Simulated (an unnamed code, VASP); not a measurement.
# GeS: VASP beside the unnamed code, part 2 of 2

Aim: how closely do two programs agree when they are given the same cell, functional and k mesh? Of the first pair: The structure shown is the start of the unnamed-code relaxation below; VASP solves that cell, so the two are compared at the walk's first step.

VASP 6.6.1 and the unnamed code.

So far: The structure; the unnamed code: relaxation, PBE; VASP: single point, PBE, start cell, pair 1.

### 3. VASP: single point, PBE, start cell, pair 1 (continued)

Level of this step: PBE; plane waves and PAW (Ge_d, S) (VASP).

Numbers of over 12 decimals in the logs are rounded to 6 here.

Parts of OUTCAR (step 3):

```text
ion  position               nearest neighbor table
   1  0.000  0.000  0.366-   4 2.44   4 2.44   3 2.45
   2  0.500  0.500  0.274-   3 2.44   3 2.44   4 2.45
   3  0.130  0.000  0.285-   2 2.44   2 2.44   1 2.45
   4  0.630  0.500  0.356-   1 2.44   1 2.44   2 2.45

  LATTYP: Found a simple orthorhombic cell.
 ALAT       =     3.6460000000
 B/A-ratio  =     1.1791003840
 C/A-ratio  =     7.9983760285

 Subroutine GETGRP returns: Found  4 space group operations
 (whereof  2 operations were pure point group operations)

The static configuration has the point symmetry C_1h.
 The point group associated with its full space group is C_2v.

 Found     16 irreducible k-points:

   k-points           NKPTS =     16   k-points in BZ     NKDIM =     16   number of bands    NBANDS=     26

   dimension x,y,z NGX =    28 NGY =   24 NGZ =  196
   dimension x,y,z NGXF=    56 NGYF=   48 NGZF=  392

   ENCUT  =  410.0 eV  30.13 Ry    5.49 a.u.   7.10  6.02 48.15*2*pi/ulx,y,z

   NELECT =      40.0000    total number of electrons

 k-points in reciprocal lattice and weights: Automatic mesh
   0.00000000  0.00000000  0.00000000       0.024
   0.16666667  0.00000000  0.00000000       0.048
   0.33333333  0.00000000  0.00000000       0.048
   0.50000000  0.00000000  0.00000000       0.024
   0.00000000  0.14285714  0.00000000       0.048
   0.16666667  0.14285714  0.00000000       0.095
   0.33333333  0.14285714  0.00000000       0.095
   0.50000000  0.14285714  0.00000000       0.048
   0.00000000  0.28571429  0.00000000       0.048
[...]
0.33333333  0.42857143  0.00000000       0.095
   0.50000000  0.42857143  0.00000000       0.048

 dipolmoment           0.000000      0.000000      0.000012 electrons x Angstroem

 average (electrostatic) potential at core
       1 -81.9872       2 -81.9873       3 -94.4232       4 -94.4232

 E-fermi :  -2.3640

 k-point     1 :       0.0000    0.0000    0.0000
  band No.  band energies     occupation
    ...
     16      -6.6436      2.00000
     17      -6.2044      2.00000
     18      -4.8281      2.00000
     19      -4.7639      2.00000
     20      -3.0960      2.00000
     21      -1.6465      0.00000
     22      -0.3123      0.00000
     23       0.3891      0.00000
     24       1.0817      0.00000
     25       1.4890      0.00000
    ...

 k-point     2 :       0.1667    0.0000    0.0000
  band No.  band energies     occupation
    ...
     16      -6.1496      2.00000
     17      -6.0715      2.00000
     18      -4.8339      2.00000
     19      -4.1230      2.00000
     20      -3.5206      2.00000
     21      -1.3038      0.00000
     22      -0.1512      0.00000
     23      -0.1300      0.00000
     24       1.0562      0.00000
     25       1.2757      0.00000
    ...

 k-point     3 :       0.3333    0.0000    0.0000
  band No.  band energies     occupation
    ...
     16      -5.7129      2.00000
     17      -5.3488      2.00000
     18      -4.9384      2.00000
     19      -4.1256      2.00000
     20      -3.1936      2.00000
     21      -1.0522      0.00000
     22      -0.6286      0.00000
     23      -0.0169      0.00000
     24       0.5173      0.00000
     25       1.4106      0.00000
    ...

  Total        1.2551728      0.9097500     -0.5584815      0.0000000      0.0000000      0.0000000
  in kB        4.3995831      3.1888204     -1.9575678      0.0000000      0.0000000      0.0000000
  external PRESSURE =       1.8769452 kB  Pullay stress =       0.0000000 kB

  energy-cutoff  :      410.00
  volume of cell :      457.09
      direct lattice vectors                 reciprocal lattice vectors
     4.299000000  0.000000000  0.000000000     0.232612235  0.000000000  0.000000000
     0.000000000  3.646000000  0.000000000     0.000000000  0.274273176  0.000000000
     0.000000000  0.000000000 29.162079000     0.000000000  0.000000000  0.034291108

 POSITION                                       TOTAL-FORCE (eV/Angst)
 -----------------------------------------------------------------------------------
      0.00000      0.00000     10.68104         0.182680      0.000000     -0.119592
      2.14950      1.82300      8.00000         0.182680      0.000000      0.119592
      0.55887      0.00000      8.29766        -0.182680      0.000000      0.051291
      2.70837      1.82300     10.38338        -0.182680      0.000000     -0.051291
 -----------------------------------------------------------------------------------
    total drift:                               -0.000784      0.000000      0.001344

  FREE ENERGIE OF THE ION-ELECTRON SYSTEM (eV)
  ---------------------------------------------------
  free  energy   TOTEN  =       -18.1582368824 eV

  energy  without entropy=      -18.1582368352  energy(sigma->0) =      -18.15823686

 vacuum level on the upper side and lower side of the slab         1.738         1.738

 total charge
# of ion       s       p       d       tot
------------------------------------------
    1        1.314   0.809  10.033  12.156
    2        1.314   0.809  10.033  12.156
    3        1.351   2.348   0.000   3.700
    4        1.351   2.348   0.000   3.700
--------------------------------------------------
tot          5.330   6.314  20.067  31.711

[... 3 further parts left out ...]
```

### 4. Differences

Known differences besides the potentials themselves: the unnamed code cuts the interaction across the vacuum, VASP repeats the sheet with a dipole correction (LDIPOL); the cutoff is 420 eV in the unnamed code and 410 eV in VASP. Total energies have different zeros and are not compared.

Forces (eV/Å; atoms numbered as in POSCAR):

```tsv
atom	unnamed code x, y, z	VASP x, y, z
Ge1	0.177, 0.000, -0.119	0.183, 0.000, -0.120
Ge2	0.177, 0.000, 0.119	0.183, 0.000, 0.120
S3	-0.177, 0.000, 0.053	-0.183, 0.000, 0.051
S4	-0.177, 0.000, -0.053	-0.183, 0.000, -0.051
```

The forces differ by 3.1 meV/Å r.m.s., which is 2.6 % of the r.m.s. force of 0.118 eV/Å (both taken over all components). Where the cell holds vacuum, a pressure given here is an average over it and none of the material.

### 5. The unnamed code: relaxation, PBE

This run makes the geometry at which the two programs are then compared.

The structure compared here is the end of the unnamed-code relaxation.

This is the run of step 2 again, met here at its other cell.

### 6. VASP: single point, PBE, relaxed cell, pair 2

The same cell, functional, mesh and smearing now go to VASP, with its own data sets.

Input file INCAR:

```
SYSTEM = GeS
PREC = Accurate
ENCUT = 410
EDIFF = 1E-06
NELM = 120
ISMEAR = -1
SIGMA = 0.05
LREAL = .FALSE.
ALGO = Normal
GGA = PE
NBANDS = 26
LORBIT = 11
LWAVE = .FALSE.
LCHARG = .FALSE.
ISIF = 2
LDIPOL = .TRUE.
IDIPOL = 3
DIPOL = 0.5 0.5 0.32
LVHAR = .TRUE.
LASPH = .TRUE.
GGA_COMPAT = .FALSE.
EFERMI = MIDGAP
NELMDL = -8
KPAR = 2
```

Input file POSCAR:

```
GeS
1.0
    4.5172397480      0.0000000000      0.0000000000
    0.0000000000      3.6422292400      0.0000000000
    0.0000000000      0.0000000000     29.1620793804
Ge S
2 2
Direct
    0.9965595428      0.0000000000      0.3643344483
    0.4965595428      0.5000000000      0.2762590963
    0.1334404572      0.0000000000      0.2839648033
    0.6334404572      0.5000000000      0.3566287413
```

Input file KPOINTS:

```
Automatic mesh
0
Gamma
6 7 1
0 0 0
```

The projector-augmented-wave data sets are Ge_d and S (PBE family, release 64).

Run with:

```
$ mpirun -np 2 vasp_std
```

What it wrote:

```text
[... set-up lines as in an earlier step ...]
 entering main loop
       N       E                     dE             d eps       ncg     rms          rms(c)
DAV:   1     0.271505424942E+03    0.27151E+03   -0.16473E+04   960   0.129E+03
DAV:   2     0.243024054791E+02   -0.24720E+03   -0.24228E+03  1134   0.267E+02
DAV:   3    -0.170978381239E+02   -0.41400E+02   -0.41258E+02  1238   0.126E+02
DAV:   4    -0.186492056166E+02   -0.15514E+01   -0.15458E+01  1020   0.302E+01
[...]
DAV:  24    -0.181931950018E+02   -0.72313E-05   -0.26575E-07   712   0.151E-03    0.574E-04
DAV:  25    -0.181931967384E+02   -0.17366E-05   -0.27043E-08   748   0.814E-04    0.334E-04
DAV:  26    -0.181931977368E+02   -0.99835E-06   -0.14386E-08   686   0.665E-04
   1 F= -.18193198E+02 E0= -.18193198E+02  d E =-.250581E-08
```

OUTCAR, selected parts (step 6):

```text
  Total       -0.0743699     -0.1232338     -0.1275182      0.0000000      0.0000000      0.0000000
  in kB       -0.2483413     -0.4115112     -0.4258179      0.0000000      0.0000000      0.0000000
  external PRESSURE =      -0.3618901 kB  Pullay stress =       0.0000000 kB

 POSITION                                       TOTAL-FORCE (eV/Angst)
 -----------------------------------------------------------------------------------
      4.50170      0.00000     10.62475         0.010867      0.000000      0.000762
      2.24308      1.82111      8.05629         0.010867      0.000000     -0.000762
      0.60278      0.00000      8.28100        -0.010867      0.000000      0.000469
      2.86140      1.82111     10.40004        -0.010867      0.000000     -0.000469
 -----------------------------------------------------------------------------------
    total drift:                                0.004959      0.000000      0.000054

  FREE ENERGIE OF THE ION-ELECTRON SYSTEM (eV)
  ---------------------------------------------------
  free  energy   TOTEN  =       -18.1931977368 eV

  energy  without entropy=      -18.1931977343  energy(sigma->0) =      -18.19319774

[... 1 part as in an earlier step ...]

[... 2 further parts left out ...]
[key lines of the parts left out:]
E-fermi :  -2.5425
```

### 7. Side by side

The two programs side by side:

```tsv
quantity	unnamed code	VASP	difference
gap on the k mesh (eV)	1.804	1.810	-0.006
```

The largest component of a force difference here is 8 meV/Å. A gap on the mesh is an upper bound, since the band edges may lie between its points. Where the cell holds vacuum, a pressure given here is an average over it and none of the material.

### 8. Results

* r.m.s. force difference (single point, PBE, start cell, pair 1): 3.1 meV/Å
* difference in gap on the k mesh (single point, PBE, relaxed cell, pair 2): -0.0058 eV

The r.m.s. force difference is 3.1 meV/Å (single point, PBE, start cell, pair 1), within the 12 meV/Å picked in this series as the mark of a large difference. How closely two codes agree says nothing of how well the functional describes the real material.

[Lines on the potential files, build, host, timing and source positions are cut from VASP's logs without a mark.]

[Logs are printed without paths, hosts, clocks, repeated set-up lines and the standing remarks that a program may print on its own settings, such as how far it seeks lower states.]

[Hosts, paths, dates, database ids (printed as entryN), source tags and the programs' standing remarks are cut or masked in the printed files.]

[VASP runs that did not converge can be left out without a line of their own.]
